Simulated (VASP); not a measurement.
# YbS (Fm-3m) in VASP: further runs, part 2 of 2

VASP 6.6.1.

## 3. Single point, PBEsol (volume scaled by 1.040)

Contents of INCAR:

```
ALGO = Normal ; EDIFF = 1E-6
ENCUT = 520 ; GGA = PS
ISIF = 2 ; ISMEAR = 0
LASPH = T ; LCHARG = F
LREAL = F ; LWAVE = F
NBANDS = 22 ; NELM = 60
PREC = Accurate ; SIGMA = 0.05
```

Contents of KPOINTS:

```
k-points
0
Gamma
  10 10 10
```

Contents of POSCAR:

```
YbS
1.0
    0.0000000000      2.7678999770      2.7678999770
    2.7678999770      0.0000000000      2.7678999770
    2.7678999770      2.7678999770      0.0000000000
Yb S
1 1
Direct
    0.5000000000      0.5000000000      0.5000000000
    0.0000000000      0.0000000000      0.0000000000
```

Potentials or basis: VASP PAW PBE potentials, release 64 (Yb, S).

Command:

```sh
> cat potpaw_PBE.64/Yb/POTCAR potpaw_PBE.64/S/POTCAR > POTCAR
> mpirun -np 1 vasp_std > vasp.out
```

OUTCAR:

```text
EDIFF = 1E-6
   ENCUT = 520
   GGA = PS
   ISIF = 2
   ISMEAR = 0
   LASPH = T
   LREAL = F
   NELM = 60
   PREC = Accurate

 ion  position               nearest neighbor table
   1  0.500  0.500  0.500-   2 2.77   2 2.77   2 2.77   2 2.77   2 2.77   2 2.77
   2  0.000  0.000  0.000-   1 2.77   1 2.77   1 2.77   1 2.77   1 2.77   1 2.77

  LATTYP: Found a face centered cubic cell.
 ALAT       =     5.5357999540

  Lattice vectors:

 A1 = (   0.0000000000,   2.7678999770,   2.7678999770)
 A2 = (   2.7678999770,   0.0000000000,   2.7678999770)
 A3 = (   2.7678999770,   2.7678999770,   0.0000000000)

Analysis of symmetry for initial positions (statically):
=====================================================================
 Subroutine PRICEL returns:
 Original cell was already a primitive cell.

 Routine SETGRP: Setting up the symmetry group for a
 face centered cubic supercell.

 Subroutine GETGRP returns: Found 48 space group operations
 (whereof 48 operations were pure point group operations)
 out of a pool of 48 trial point group operations.

The static configuration has the point symmetry O_h .

Analysis of symmetry for dynamics (positions and initial velocities):
=====================================================================
 Subroutine PRICEL returns:
 Original cell was already a primitive cell.

 Routine SETGRP: Setting up the symmetry group for a
 face centered cubic supercell.

 Subroutine GETGRP returns: Found 48 space group operations
 (whereof 48 operations were pure point group operations)
 out of a pool of 48 trial point group operations.

The dynamic configuration has the point symmetry O_h .

 Subroutine INISYM returns: Found 48 space group operations
 (whereof 48 operations are pure point group operations),
 and found     1 'primitive' translations

----------------------------------------------------------------------------------------

[... 104 lines left out ...]
   NUPDOWN=      -1.0000    fix difference up-down
   EMIN   =  10.00;   EMAX   =-10.00  energy-range for DOS
   EFERMI =   0.00;   METHOD = LEGACY
   ISMEAR =     0;   SIGMA  =   0.05  broadening in eV -4-tet -1-fermi 0-gaus
   EFERMI_NEDOS =   21; number of points for ismear=-14 and -15
   IALGO  =     38    algorithm
   IMIX   =      4    mixing-type and parameters
     AMIX     =   0.40;   BMIX     =  1.00
     AMIX_MAG =   1.60;   BMIX_MAG =  1.00
  volume/ion in A,a.u.               =      21.21       143.10
  Fermi-wavevector in a.u.,A,eV,Ry     =   1.458663  2.756473 28.949071  2.127697
  Thomas-Fermi vector in A             =   2.575321
   LORBIT       =      0    0 simple, 1 ext, 2 COOP (PROOUT), +10 PAW based schemes
   GGA     = PS    functional components
   LHFCALC =     F    Hartree Fock is set to
   AEXX    =    0.0000 exact exchange contribution
   IVDW    =     0    specifies the selected vdW correction
   LEPSILON=     F    determine dielectric tensor
   LRPA    =     F    only Hartree local field effects (RPA)
 non-spin polarized calculation
 Gauss-broadening in eV      SIGMA  =   0.05
  energy-cutoff  :      520.00
  volume of cell :       42.41
 maximum number of plane-waves:      1167
 NGX is ok and might be reduce to    30
   NGX = 15   NGY = 15   NGZ = 15

 number of electron      30.0000006 magnetization

 Free energy of the ion-electron system (eV)
  ---------------------------------------------------
  ext. energy  EPLUGINS =         0.00000000
  ---------------------------------------------------
  free energy    TOTEN  =       -12.73248811 eV

  energy without entropy =      -12.73140420  energy(sigma->0) =      -12.73194616

 E-fermi :   4.6671     XC(G=0): -10.9078

 val. band max:        4.6560914578   @ k =   0.1000   0.1000   0.0000
 cond. band min:       4.6874827266   @ k =   0.3000   0.3000   0.0000
 fundamental gap:      0.0313912689
 Fermi energy:         4.6671196300

 k-point     1 :       0.0000    0.0000    0.0000
  band No.  band energies     occupation
      1     -46.8221      2.00000
      2     -19.1155      2.00000
      3     -19.1155      2.00000
      4     -19.1155      2.00000
      5      -9.6115      2.00000
      6       1.9152      2.00000
[... 589 lines left out ...]
     21      11.2053      0.00000
     22      13.3369      0.00000

 [... further k-points ...]
[... 5 lines left out ...]
  --------------------------------------------------------------------------------------
  -------------------------------------------------------------------------------------
  Total       -0.6722085     -0.6722085     -0.6722085     -0.0000000      0.0000000     -0.0000000
  in kB      -25.3941338    -25.3941338    -25.3941338     -0.0000000      0.0000000     -0.0000000
  external PRESSURE =     -25.3941338 kB  Pullay stress =       0.0000000 kB

 VOLUME and BASIS-vectors are now :
 -----------------------------------------------------------------------------
  energy-cutoff  :      520.00
  volume of cell :       42.41
      direct lattice vectors                 reciprocal lattice vectors
     0.000000000  2.767899977  2.767899977    -0.180642366  0.180642366  0.180642366
     2.767899977  0.000000000  2.767899977     0.180642366 -0.180642366  0.180642366
     2.767899977  2.767899977  0.000000000     0.180642366  0.180642366 -0.180642366

 POSITION                                       TOTAL-FORCE (eV/Angst)
 -----------------------------------------------------------------------------------
      2.76790      2.76790      2.76790        -0.000000      0.000000      0.000000
      0.00000      0.00000      0.00000         0.000000     -0.000000     -0.000000
 -----------------------------------------------------------------------------------
    total drift:                                0.000000     -0.000000      0.000000

  FREE ENERGIE OF THE ION-ELECTRON SYSTEM (eV)
  ---------------------------------------------------
  free  energy   TOTEN  =       -12.7324881116 eV

  energy  without entropy=      -12.7314041999  energy(sigma->0) =      -12.73194616
```

It took 1.8 min on 1 thread of Intel Xeon Platinum 8259CL at 2.50GHz (Skylake/Cascade Lake), shared host; peak memory 0.21 GiB.

Results:

```yaml
Free_energy: -12.7325 eV
Pressure: -2.5 GPa
Band_gap_on_the_k_mesh: zero (band 15 reaches 4.74 eV, above the bottom of band 16 at 4.58 eV)
```

Levels at points of the mesh, in eV from the Fermi level:
| k point | band 11 | band 12 | band 13 | band 14 | band 15 | band 16 | band 17 | band 18 | band 19 | band 20 |
| --- | --- | --- | --- | --- | --- | --- | --- | --- | --- | --- |
| (0.00, 0.00, 0.00) | -0.23 | -0.23 | 0.07 | 0.07 | 0.07 | 1.49 | 1.57 | 1.57 | 1.57 | 2.59 |
| (0.50, 0.00, 0.00) | -0.35 | -0.29 | -0.29 | -0.24 | -0.23 | 3.12 | 4.48 | 5.00 | 5.00 | 7.01 |
| (0.50, 0.50, 0.00) | -0.31 | -0.29 | -0.29 | -0.24 | -0.09 | -0.09 | 3.06 | 4.01 | 6.25 | 6.30 |

Caveat: the cell differs from its parent crystal (volume scaled by 1.040); the PAW data sets were made with another functional, which shifts forces and pressure a little; spin-orbit coupling is left out, which moves the levels of the heavy elements; without U or exact exchange the f levels are misplaced, which can shift volumes.

## 4. Single point, PBEsol

This run uses another cell than the first one, of 22.87 Å³/atom, 1.100 times its volume.

Contents of INCAR:

```
PREC = Accurate
ENCUT = 520
EDIFF = 1E-7
ISMEAR = 0
SIGMA = 0.05
LREAL = F
LASPH = T
NELM = 60
ALGO = Normal
ISIF = 2
LWAVE = F
LCHARG = F
GGA = PS
NBANDS = 22
```

Contents of KPOINTS:

```
regular mesh
0
Gamma
  10 10 10
```

Contents of POSCAR:

```
YbS
1.0
    0.0000000000      2.8385000000      2.8385000000
    2.8385000000      0.0000000000      2.8385000000
    2.8385000000      2.8385000000      0.0000000000
Yb S
1 1
Direct
    0.5000000000      0.5000000000      0.5000000000
    0.0000000000      0.0000000000      0.0000000000
```

Potentials or basis: VASP PAW PBE potentials, release 64 (Yb, S).

Command:

```sh
> cat potpaw_PBE.64/Yb/POTCAR potpaw_PBE.64/S/POTCAR > POTCAR
> mpirun -np 1 vasp_std > vasp.out
```

OUTCAR:

```text
PREC = Accurate
   ENCUT = 520
   EDIFF = 1E-7
   ISMEAR = 0
   LREAL = F
   LASPH = T
   NELM = 60
   ISIF = 2
   GGA = PS

 ion  position               nearest neighbor table
   1  0.500  0.500  0.500-   2 2.84   2 2.84   2 2.84   2 2.84   2 2.84   2 2.84
   2  0.000  0.000  0.000-   1 2.84   1 2.84   1 2.84   1 2.84   1 2.84   1 2.84

  LATTYP: Found a face centered cubic cell.
 ALAT       =     5.6770000000

  Lattice vectors:

 A1 = (   0.0000000000,   2.8385000000,   2.8385000000)
 A2 = (   2.8385000000,   0.0000000000,   2.8385000000)
 A3 = (   2.8385000000,   2.8385000000,   0.0000000000)

Analysis of symmetry for initial positions (statically):
=====================================================================
 Subroutine PRICEL returns:
 Original cell was already a primitive cell.

 Routine SETGRP: Setting up the symmetry group for a
 face centered cubic supercell.

 Subroutine GETGRP returns: Found 48 space group operations
 (whereof 48 operations were pure point group operations)
 out of a pool of 48 trial point group operations.

The static configuration has the point symmetry O_h .

Analysis of symmetry for dynamics (positions and initial velocities):
=====================================================================
 Subroutine PRICEL returns:
 Original cell was already a primitive cell.

 Routine SETGRP: Setting up the symmetry group for a
 face centered cubic supercell.

 Subroutine GETGRP returns: Found 48 space group operations
 (whereof 48 operations were pure point group operations)
 out of a pool of 48 trial point group operations.

The dynamic configuration has the point symmetry O_h .

 Subroutine INISYM returns: Found 48 space group operations
 (whereof 48 operations are pure point group operations),
 and found     1 'primitive' translations

[... 101 lines left out ...]
   ISYM   =      2    0-nonsym 1-usesym 2-fastsym
   POTIM  = 0.5000    time-step for ionic-motion
   TEBEG  =    0.0;   TEEND  =   0.0 temperature during run
   PSTRESS=    0.0 pullay stress
   NELECT =      30.0000    total number of electrons
   NUPDOWN=      -1.0000    fix difference up-down
   EMIN   =  10.00;   EMAX   =-10.00  energy-range for DOS
   EFERMI =   0.00;   METHOD = LEGACY
   ISMEAR =     0;   SIGMA  =   0.05  broadening in eV -4-tet -1-fermi 0-gaus
   EFERMI_NEDOS =   21; number of points for ismear=-14 and -15
   IALGO  =     38    algorithm
   IMIX   =      4    mixing-type and parameters
     AMIX     =   0.40;   BMIX     =  1.00
     AMIX_MAG =   1.60;   BMIX_MAG =  1.00
  volume/ion in A,a.u.               =      22.87       154.33
  Fermi-wavevector in a.u.,A,eV,Ry     =   1.422382  2.687913 27.526920  2.023172
  Thomas-Fermi vector in A             =   2.543092
   LORBIT       =      0    0 simple, 1 ext, 2 COOP (PROOUT), +10 PAW based schemes
   GGA     = PS    functional components
   LHFCALC =     F    Hartree Fock is set to
   AEXX    =    0.0000 exact exchange contribution
   IVDW    =     0    specifies the selected vdW correction
   LEPSILON=     F    determine dielectric tensor
   LRPA    =     F    only Hartree local field effects (RPA)
 non-spin polarized calculation
 Gauss-broadening in eV      SIGMA  =   0.05
  energy-cutoff  :      520.00
  volume of cell :       45.74
 maximum number of plane-waves:      1251
 NGX is ok and might be reduce to    30
   NGX = 15   NGY = 15   NGZ = 15

 number of electron      29.9999995 magnetization

 Free energy of the ion-electron system (eV)
  ---------------------------------------------------
  ext. energy  EPLUGINS =         0.00000000
  ---------------------------------------------------
  free energy    TOTEN  =       -12.63406539 eV

  energy without entropy =      -12.63323424  energy(sigma->0) =      -12.63364982

 E-fermi :   4.2583     XC(G=0): -10.5152

 val. band max:        4.2358875303   @ k =   0.1000   0.1000   0.0000
 cond. band min:       4.2961437575   @ k =   0.0000   0.0000   0.0000
 fundamental gap:      0.0602562272
 Fermi energy:         4.2582847032

 k-point     1 :       0.0000    0.0000    0.0000
  band No.  band energies     occupation
      1     -47.3288      2.00000
      2     -19.6473      2.00000
      3     -19.6473      2.00000
      4     -19.6473      2.00000
      5      -9.8092      2.00000
      6       1.4826      2.00000
[... 589 lines left out ...]
     21      10.3152      0.00000
     22      12.2651      0.00000

 [... further k-points ...]
[... 5 lines left out ...]
  --------------------------------------------------------------------------------------
  -------------------------------------------------------------------------------------
  Total       -1.8422779     -1.8422779     -1.8422779      0.0000000      0.0000000      0.0000000
  in kB      -64.5310931    -64.5310931    -64.5310931      0.0000000      0.0000000      0.0000000
  external PRESSURE =     -64.5310931 kB  Pullay stress =       0.0000000 kB

 VOLUME and BASIS-vectors are now :
 -----------------------------------------------------------------------------
  energy-cutoff  :      520.00
  volume of cell :       45.74
      direct lattice vectors                 reciprocal lattice vectors
     0.000000000  2.838500000  2.838500000    -0.176149375  0.176149375  0.176149375
     2.838500000  0.000000000  2.838500000     0.176149375 -0.176149375  0.176149375
     2.838500000  2.838500000  0.000000000     0.176149375  0.176149375 -0.176149375

 POSITION                                       TOTAL-FORCE (eV/Angst)
 -----------------------------------------------------------------------------------
      2.83850      2.83850      2.83850        -0.000000      0.000000     -0.000000
      0.00000      0.00000      0.00000         0.000000     -0.000000      0.000000
 -----------------------------------------------------------------------------------
    total drift:                                0.000000     -0.000000      0.000000

  FREE ENERGIE OF THE ION-ELECTRON SYSTEM (eV)
  ---------------------------------------------------
  free  energy   TOTEN  =       -12.6340653919 eV

  energy  without entropy=      -12.6332342402  energy(sigma->0) =      -12.63364982
```

OSZICAR:

```text
N       E                     dE             d eps       ncg     rms          rms(c)
DAV:   1     0.170639316173E+03    0.17064E+03   -0.10561E+04  2920   0.863E+03
DAV:   2     0.133482555742E+02   -0.15729E+03   -0.14837E+03  2804   0.807E+02
DAV:   3    -0.875314869652E+01   -0.22101E+02   -0.21727E+02  2950   0.134E+02
DAV:   4    -0.125033611983E+02   -0.37502E+01   -0.37289E+01  3944   0.408E+01
DAV:   5    -0.128550953846E+02   -0.35173E+00   -0.34929E+00  3142   0.127E+01    0.219E+01
DAV:   6    -0.130223091400E+02   -0.16721E+00   -0.58202E+00  3214   0.429E+01    0.241E+01
DAV:   7    -0.126524994283E+02    0.36981E+00   -0.49310E+00  2860   0.449E+01    0.142E+01
DAV:   8    -0.126879675834E+02   -0.35468E-01   -0.10387E+00  3210   0.201E+01    0.800E+00
DAV:   9    -0.126936177725E+02   -0.56502E-02   -0.48447E-02  3702   0.274E+00    0.899E+00
DAV:  10    -0.126603005514E+02    0.33317E-01   -0.64555E-02  3520   0.487E+00    0.114E+01
DAV:  11    -0.126340562537E+02    0.26244E-01   -0.17015E-01  2730   0.853E+00    0.661E-01
DAV:  12    -0.126341258735E+02   -0.69620E-04   -0.48970E-03  3750   0.871E-01    0.325E-01
DAV:  13    -0.126341017957E+02    0.24078E-04   -0.55731E-04  4024   0.259E-01    0.376E-01
DAV:  14    -0.126340604682E+02    0.41328E-04   -0.16826E-04  3096   0.243E-01    0.258E-01
DAV:  15    -0.126340655166E+02   -0.50484E-05   -0.11604E-04  3414   0.202E-01    0.397E-01
DAV:  16    -0.126340661033E+02   -0.58665E-06   -0.17254E-05  3940   0.349E-02    0.250E-01
DAV:  17    -0.126340653168E+02    0.78646E-06   -0.60447E-06  2930   0.460E-02    0.704E-02
DAV:  18    -0.126340653919E+02   -0.75121E-07   -0.85187E-07  3454   0.675E-03
   1 F= -.12634065E+02 E0= -.12633650E+02  d E =-.831152E-03
```

Run time: 1.8 min. Hardware: 1 thread of Intel Xeon Platinum 8259CL at 2.50GHz (Skylake/Cascade Lake), shared host; peak memory 0.21 GiB.

What came out:

```yaml
Free_energy: -12.6341 eV
Pressure: -6.5 GPa
Band_gap_on_the_k_mesh: zero (band 15 reaches 4.30 eV, above the bottom of band 16 at 4.17 eV)
```

Levels at points of the mesh, in eV from the Fermi level:
| k point | band 12 | band 13 | band 14 | band 15 | band 16 | band 17 | band 18 | band 19 |
| --- | --- | --- | --- | --- | --- | --- | --- | --- |
| (0.00, 0.00, 0.00) | -0.20 | 0.04 | 0.04 | 0.04 | 0.93 | 1.61 | 1.61 | 1.61 |
| (0.50, 0.00, 0.00) | -0.25 | -0.25 | -0.21 | -0.20 | 2.86 | 4.19 | 4.74 | 4.74 |
| (0.50, 0.50, 0.00) | -0.25 | -0.25 | -0.21 | -0.09 | -0.09 | 2.63 | 3.88 | 5.72 |

Caveat: the PAW data sets were made with another functional, which shifts forces and pressure a little; spin-orbit coupling is left out, which moves the levels of the heavy elements; without U or exact exchange the f levels are misplaced, which can shift volumes. With open d or f shells a metallic result of PBEsol can be an artefact of self-interaction; +U or a hybrid may open a gap.

## 5. Summary

| cell | gap on the mesh (eV) | pressure (GPa) |
| --- | --- | --- |
| a = 3.889 Å, angles 60.0°, 2 atoms | none | -2.1 |
| a = 3.914 Å, angles 60.0°, 2 atoms | none | -2.5 |
| a = 4.014 Å, angles 60.0°, 2 atoms | none | -6.5 |

Alike in all rows: task single point; level PBEsol; potentials or basis VASP PAW PBE potentials, release 64 (Yb, S); no spin polarisation; k mesh 10 × 10 × 10; cutoff (eV) 520; smearing gaussian 0.05 eV.

Caveats: the PAW data sets were made with another functional, which shifts forces and pressure a little; spin-orbit coupling is left out, which moves the levels of the heavy elements; without U or exact exchange the f levels are misplaced, which can shift volumes.

Total energies depend on the potentials used, so only differences within one code and one set of settings carry meaning.
